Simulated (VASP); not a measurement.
# ZrTiS4 (P-3m1) in VASP: single point with r2SCAN

Aim: the single point of ZrTiS4 with r2SCAN.

Everything below comes from runs of VASP 6.6.1. Logs are shortened: lines on timing, memory, paths and dates and some standing lists are left out, and cuts for length are marked.

## 1. Starting point

The structure is trigonal, space group P-3m1 (No. 164). The conventional cell has a = 3.571 Å, b = 3.571 Å, c = 12.296 Å, α = 90.00°, β = 90.00°, γ = 120.00°. Zr (site symmetry -3m) is surrounded by 6 S at 2.56 Å. Ti (site symmetry -3m) is surrounded by 6 S at 2.47 Å. S (site symmetry 3m) has 3 Ti at 2.47 Å as nearest neighbours. S (site symmetry 3m) is surrounded by 3 Zr at 2.56 Å.

The cell comes from a database or a generator and needn't be the stable form of this composition.

## 2. Single point, r2SCAN

POSCAR reads:

```
ZrTiS4
1.0
    3.5705440000      0.0000000000      0.0000000000
   -1.7852720000      3.0921820000      0.0000000000
    0.0000000000      0.0000000000     12.2957600000
Zr Ti S
1 1 4
Direct
    0.0000000000      0.0000000000      0.5000000000
    0.0000000000      0.0000000000      0.0000000000
    0.6666666667      0.3333333333      0.8897570000
    0.6666666667      0.3333333333      0.3766410000
    0.3333333333      0.6666666667      0.6233590000
    0.3333333333      0.6666666667      0.1102430000
```

INCAR.step1 reads:

```
SYSTEM = ZrTiS4
PREC = Accurate
ENCUT = 520
ISMEAR = 0
SIGMA = 0.01
LREAL = .False.
LASPH = .True.
NELM = 60
NBANDS = 33
GGA = PE
ALGO = Normal
EDIFF = 1E-4
LWAVE = .True.
LCHARG = .False.
```

INCAR.step2 reads:

```
SYSTEM = ZrTiS4
PREC = Accurate
ENCUT = 520
EDIFF = 1E-6
ISMEAR = 0
SIGMA = 0.01
LREAL = .False.
LASPH = .True.
NELM = 60
ALGO = Normal
ISIF = 2
LWAVE = .False.
LCHARG = .False.
METAGGA = R2SCAN
LMIXTAU = .True.
NBANDS = 33
ISTART = 1
```

KPOINTS reads:

```
regular mesh
0
Gamma
  6 6 2
  0 0 0
```

Potentials or basis: VASP PAW PBE potentials, release 64 (Zr_sv, Ti_sv, S).

Command:

```console
$ cat potpaw_PBE.64/Zr_sv/POTCAR potpaw_PBE.64/Ti_sv/POTCAR potpaw_PBE.64/S/POTCAR > POTCAR
$ cp INCAR.step1 INCAR
$ mpirun -np 1 vasp_std > vasp.out
$ cp INCAR.step2 INCAR
$ mpirun -np 1 vasp_std > vasp.out
```

OUTCAR:

```text
SYSTEM = ZrTiS4
   PREC = Accurate
   ENCUT = 520
   EDIFF = 1E-6
   ISMEAR = 0
   LREAL = .False.
   LASPH = .True.
   NELM = 60
   ISIF = 2
   METAGGA = R2SCAN
   ISTART = 1

 ion  position               nearest neighbor table
   1  0.000  0.000  0.500-   4 2.56   5 2.56   4 2.56   5 2.56   4 2.56   5 2.56
   2  0.000  0.000  0.000-   3 2.47   6 2.47   3 2.47   6 2.47   3 2.47   6 2.47
   3  0.667  0.333  0.890-   2 2.47   2 2.47   2 2.47
   4  0.667  0.333  0.377-   1 2.56   1 2.56   1 2.56
   5  0.333  0.667  0.623-   1 2.56   1 2.56   1 2.56
   6  0.333  0.667  0.110-   2 2.47   2 2.47   2 2.47

  LATTYP: Found a hexagonal cell.
 ALAT       =     3.5705440000
 C/A-ratio  =     3.4436657271

  Lattice vectors:

 A1 = (   3.5705440000,   0.0000000000,   0.0000000000)
 A2 = (  -1.7852720000,   3.0921820000,   0.0000000000)
 A3 = (   0.0000000000,   0.0000000000,  12.2957600000)

Analysis of symmetry for initial positions (statically):
=====================================================================
 Subroutine PRICEL returns:
 Original cell was already a primitive cell.

 Routine SETGRP: Setting up the symmetry group for a
 hexagonal supercell.

 Subroutine GETGRP returns: Found 12 space group operations
 (whereof 12 operations were pure point group operations)
 out of a pool of 24 trial point group operations.

The static configuration has the point symmetry D_3d.

Analysis of symmetry for dynamics (positions and initial velocities):
=====================================================================
 Subroutine PRICEL returns:
 Original cell was already a primitive cell.

 Routine SETGRP: Setting up the symmetry group for a
 hexagonal supercell.

 Subroutine GETGRP returns: Found 12 space group operations
 (whereof 12 operations were pure point group operations)
 out of a pool of 24 trial point group operations.

The dynamic configuration has the point symmetry D_3d.

 Subroutine INISYM returns: Found 12 space group operations
 (whereof 12 operations are pure point group operations),
 and found     1 'primitive' translations

----------------------------------------------------------------------------------------

                                     Primitive cell

  volume of cell :     135.7547

  direct lattice vectors                    reciprocal lattice vectors
     3.570544000  0.000000000  0.000000000     0.280069368  0.161698115  0.000000000
    -1.785272000  3.092182000  0.000000000     0.000000000  0.323396230  0.000000000
     0.000000000  0.000000000 12.295760000     0.000000000  0.000000000  0.081328848

  length of vectors
     3.570544000  3.570544165 12.295760000     0.323396245  0.323396230  0.081328848

  position of ions in fractional coordinates (direct lattice)
     0.000000000  0.000000000  0.500000000
     0.000000000  0.000000000  0.000000000
     0.666666667  0.333333333  0.889757000
     0.666666667  0.333333333  0.376641000
     0.333333333  0.666666667  0.623359000
     0.333333333  0.666666667  0.110243000

  ion indices of the primitive-cell ions
   primitive index   ion index
                 1           1
                 2           2
                 3           3
                 4           4
                 5           5
                 6           6

----------------------------------------------------------------------------------------

 KPOINTS: regular mesh

Automatic generation of k-mesh.
 Grid dimensions read from file:
 generate k-points for:    6    6    2

 Generating k-lattice:

  Cartesian coordinates                     Fractional coordinates (reciprocal lattice)
     0.046678228  0.026949686  0.000000000     0.166666667  0.000000000  0.000000000
     0.000000000  0.053899372  0.000000000     0.000000000  0.166666667  0.000000000
     0.000000000  0.000000000  0.040664424     0.000000000  0.000000000  0.500000000

  Length of vectors
     0.053899374  0.053899372  0.040664424

  Shift w.r.t. Gamma in fractional coordinates (k-lattice)
     0.000000000  0.000000000  0.000000000

 Subroutine IBZKPT returns following result:
 ===========================================

 Found     14 irreducible k-points:

 Following reciprocal coordinates:
            Coordinates               Weight
  0.000000  0.000000  0.000000      1.000000
  0.166667  0.000000  0.000000      6.000000
  0.333333  0.000000  0.000000      6.000000
  0.500000  0.000000  0.000000      3.000000
  0.166667  0.166667  0.000000      6.000000
  0.333333  0.166667  0.000000     12.000000
  0.333333  0.333333  0.000000      2.000000
  0.000000  0.000000  0.500000      1.000000
  0.166667  0.000000  0.500000      6.000000
  0.333333  0.000000  0.500000      6.000000
  0.500000  0.000000  0.500000      3.000000
  0.166667  0.166667  0.500000      6.000000
  0.333333  0.166667  0.500000     12.000000
  0.333333  0.333333  0.500000      2.000000
   k-points           NKPTS =     14   k-points in BZ     NKDIM =     14   number of bands    NBANDS=     33
   number of dos      NEDOS =    301   number of ions     NIONS =      6
   total plane-waves  NPLWV =  75264
   dimension x,y,z NGX =    28 NGY =   28 NGZ =   96
   dimension x,y,z NGXF=    56 NGYF=   56 NGZF=  192
   ions per type =               1   1   4
   NGX,Y,Z   is equivalent  to a cutoff of  13.04, 13.04, 12.98 a.u.
   NGXF,Y,Z  is equivalent  to a cutoff of  26.07, 26.07, 25.96 a.u.
 SYSTEM =  ZrTiS4
   PREC   = accura    normal or accurate (medium, high low for compatibility)
   ISTART =      1    job   : 0-new  1-cont  2-samecut
   ICHARG =      0    charge: 1-file 2-atom 10-const
   ISPIN  =      1    spin polarized calculation?
   LNONCOLLINEAR =      F non collinear calculations
   LSORBIT =      F    spin-orbit coupling
   LASPH  =      T    aspherical Exc in radial PAW
   ENCUT  =  520.0 eV  38.22 Ry    6.18 a.u.   6.64  6.64 22.86*2*pi/ulx,y,z
   NELM   =     60;   NELMIN=  2; NELMDL=  0     # of ELM steps
   EDIFF  = 0.1E-05   stopping-criterion for ELM
   LREAL  =      F    real-space projection
   EDIFFG = 0.1E-04   stopping-criterion for IOM
   NSW    =      0    number of steps for IOM
   IBRION =     -1    ionic relax: 0-MD 1-quasi-New 2-CG
   NFREE  =      0    steps in history (QN), initial steepest desc. (CG)
   ISIF   =      2    stress and relaxation
   ISYM   =      2    0-nonsym 1-usesym 2-fastsym
   POTIM  = 0.5000    time-step for ionic-motion
   TEBEG  =    0.0;   TEEND  =   0.0 temperature during run
   PSTRESS=    0.0 pullay stress
   NELECT =      48.0000    total number of electrons
   NUPDOWN=      -1.0000    fix difference up-down
   EMIN   =  10.00;   EMAX   =-10.00  energy-range for DOS
   EFERMI =   0.00;   METHOD = LEGACY
   ISMEAR =     0;   SIGMA  =   0.01  broadening in eV -4-tet -1-fermi 0-gaus
   EFERMI_NEDOS =   21; number of points for ismear=-14 and -15
   IALGO  =     38    algorithm
   IMIX   =      4    mixing-type and parameters
     AMIX     =   0.40;   BMIX     =  1.00
     AMIX_MAG =   1.60;   BMIX_MAG =  1.00
  volume/ion in A,a.u.               =      22.63       152.69
  Fermi-wavevector in a.u.,A,eV,Ry     =   1.157631  2.187606 18.233310  1.340111
  Thomas-Fermi vector in A             =   2.294241
   LORBIT       =      0    0 simple, 1 ext, 2 COOP (PROOUT), +10 PAW based schemes
   METAGGA = R2SCAN    functional components
   LHFCALC =     F    Hartree Fock is set to
   AEXX    =    0.0000 exact exchange contribution
   IVDW    =     0    specifies the selected vdW correction
   LEPSILON=     F    determine dielectric tensor
   LRPA    =     F    only Hartree local field effects (RPA)
 non-spin polarized calculation
 Gauss-broadening in eV      SIGMA  =   0.01
  energy-cutoff  :      520.00
  volume of cell :      135.75
 maximum number of plane-waves:      3706
 NGX is ok and might be reduce to    28
   NGX = 13   NGY = 13   NGZ = 45

 number of electron      47.9999997 magnetization

 Free energy of the ion-electron system (eV)
  ---------------------------------------------------
  ext. energy  EPLUGINS =         0.00000000
  ---------------------------------------------------
  free energy    TOTEN  =       -77.42940051 eV

  energy without entropy =      -77.42940051  energy(sigma->0) =      -77.42940051

 E-fermi :   4.0664     XC(G=0):  -9.8874

 val. band max:        3.8700084753   @ k =   0.0000   0.0000   0.0000
 cond. band min:       4.5810714904   @ k =   0.5000   0.0000   0.0000
 fundamental gap:      0.7110630150
 Fermi energy:         4.0664306804

 k-point     1 :       0.0000    0.0000    0.0000
  band No.  band energies     occupation
      1     -56.1907      2.00000
      2     -46.7578      2.00000
      3     -31.3536      2.00000
      4     -31.3048      2.00000
      5     -31.3048      2.00000
      6     -24.1275      2.00000
[... 25 lines left out ...]
     32       7.7474      0.00000
     33       9.1462      0.00000

 k-point     2 :       0.1667    0.0000    0.0000
  band No.  band energies     occupation
      1     -56.1891      2.00000
      2     -46.7507      2.00000
      3     -31.3498      2.00000
      4     -31.3250      2.00000
      5     -31.3094      2.00000
      6     -24.1073      2.00000
[... 25 lines left out ...]
     32       7.5286      0.00000
     33       8.6319      0.00000

 k-point     3 :       0.3333    0.0000    0.0000
  band No.  band energies     occupation
      1     -56.1859      2.00000
      2     -46.7366      2.00000
      3     -31.3655      2.00000
      4     -31.3418      2.00000
      5     -31.3186      2.00000
      6     -24.2065      2.00000
[... 25 lines left out ...]
     32       7.7704      0.00000
     33       9.3821      0.00000

 k-point     4 :       0.5000    0.0000    0.0000
  band No.  band energies     occupation
      1     -56.1843      2.00000
      2     -46.7295      2.00000
      3     -31.3854      2.00000
      4     -31.3380      2.00000
      5     -31.3232      2.00000
      6     -24.2897      2.00000
[... 25 lines left out ...]
     32       8.2259      0.00000
     33       9.6461      0.00000

 k-point     5 :       0.1667    0.1667    0.0000
  band No.  band energies     occupation
      1     -56.1867      2.00000
      2     -46.7401      2.00000
      3     -31.3513      2.00000
      4     -31.3441      2.00000
      5     -31.3202      2.00000
      6     -24.1468      2.00000
[... 244 lines left out ...]
 k-point    12 :       0.1667    0.1667    0.5000
  band No.  band energies     occupation
      1     -56.1867      2.00000
      2     -46.7401      2.00000
      3     -31.3513      2.00000
      4     -31.3441      2.00000
      5     -31.3201      2.00000
      6     -24.1468      2.00000
[... 25 lines left out ...]
     32       7.8049      0.00000
     33       8.6667      0.00000

 k-point    13 :       0.3333    0.1667    0.5000
  band No.  band energies     occupation
      1     -56.1843      2.00000
      2     -46.7295      2.00000
      3     -31.3748      2.00000
      4     -31.3383      2.00000
      5     -31.3336      2.00000
      6     -24.2449      2.00000
[... 25 lines left out ...]
     32       7.9892      0.00000
     33       9.0280      0.00000

 k-point    14 :       0.3333    0.3333    0.5000
  band No.  band energies     occupation
      1     -56.1835      2.00000
      2     -46.7259      2.00000
      3     -31.3605      2.00000
      4     -31.3604      2.00000
      5     -31.3362      2.00000
      6     -24.1825      2.00000
[... 25 lines left out ...]
     32       7.4161      0.00000
     33       9.4947      0.00000

------------------------ aborting loop because EDIFF is reached ----------------------------------------

  FORCE on cell =-STRESS in cart. coord.  units (eV):
  Direction    XX          YY          ZZ          XY          YZ          ZX
  --------------------------------------------------------------------------------------
  -------------------------------------------------------------------------------------
  Total       -0.6335090     -0.6335091     -1.6000166      0.0000000      0.0000000      0.0000000
  in kB       -7.4766760     -7.4766769    -18.8834030      0.0000000      0.0000000      0.0000000
  external PRESSURE =     -11.2789186 kB  Pullay stress =       0.0000000 kB

 VOLUME and BASIS-vectors are now :
 -----------------------------------------------------------------------------
  energy-cutoff  :      520.00
  volume of cell :      135.75
      direct lattice vectors                 reciprocal lattice vectors
     3.570544000  0.000000000  0.000000000     0.280069368  0.161698115  0.000000000
    -1.785272000  3.092182000  0.000000000     0.000000000  0.323396230  0.000000000
     0.000000000  0.000000000 12.295760000     0.000000000  0.000000000  0.081328848

 POSITION                                       TOTAL-FORCE (eV/Angst)
 -----------------------------------------------------------------------------------
      0.00000      0.00000      6.14788        -0.000000     -0.000000      0.000000
      0.00000      0.00000      0.00000        -0.000000     -0.000000      0.000000
      1.78527      1.03073     10.94024        -0.000000      0.000000      0.135324
      1.78527      1.03073      4.63109         0.000000      0.000000      0.315072
     -0.00000      2.06145      7.66467         0.000000     -0.000000     -0.315072
     -0.00000      2.06145      1.35552         0.000000     -0.000000     -0.135324
 -----------------------------------------------------------------------------------
    total drift:                                0.000000      0.000000      0.000000

  FREE ENERGIE OF THE ION-ELECTRON SYSTEM (eV)
  ---------------------------------------------------
  free  energy   TOTEN  =       -77.4294005090 eV

  energy  without entropy=      -77.4294005090  energy(sigma->0) =      -77.42940051
```

It took 2.4 min on 1 thread of Intel Xeon 6975P-C (Granite Rapids), shared host; peak memory 0.32 GiB.

Results:

```yaml
Free_energy: -77.4294 eV
Pressure: -1.1 GPa
Largest_force: 0.315 eV/Å
Band_gap_on_the_k_mesh: 0.71 eV, indirect (least direct gap 0.80 eV)
```

Forces on the atoms (eV/Å):
```
Zr   0.000  0.000  0.000
Ti   0.000  0.000  0.000
S    0.000  0.000  0.135
S    0.000  0.000  0.315
S    0.000  0.000 -0.315
S    0.000  0.000 -0.135
```

Levels at points of the mesh, in eV from the valence-band top:
```csv
k point,band 22,band 23,band 24,band 25,band 26,band 27
"(0.00, 0.00, 0.00)",-0.09,0.00,0.00,0.80,0.80,1.70
"(0.50, 0.00, 0.00)",-1.48,-1.10,-1.01,0.71,1.02,1.66
"(0.00, 0.00, 0.50)",-0.07,-0.02,-0.02,0.80,0.80,1.79
"(0.50, 0.00, 0.50)",-1.47,-1.46,-1.02,0.75,1.01,1.66
```

Caveat: the PAW data sets were made with another functional, which shifts forces and pressure a little.
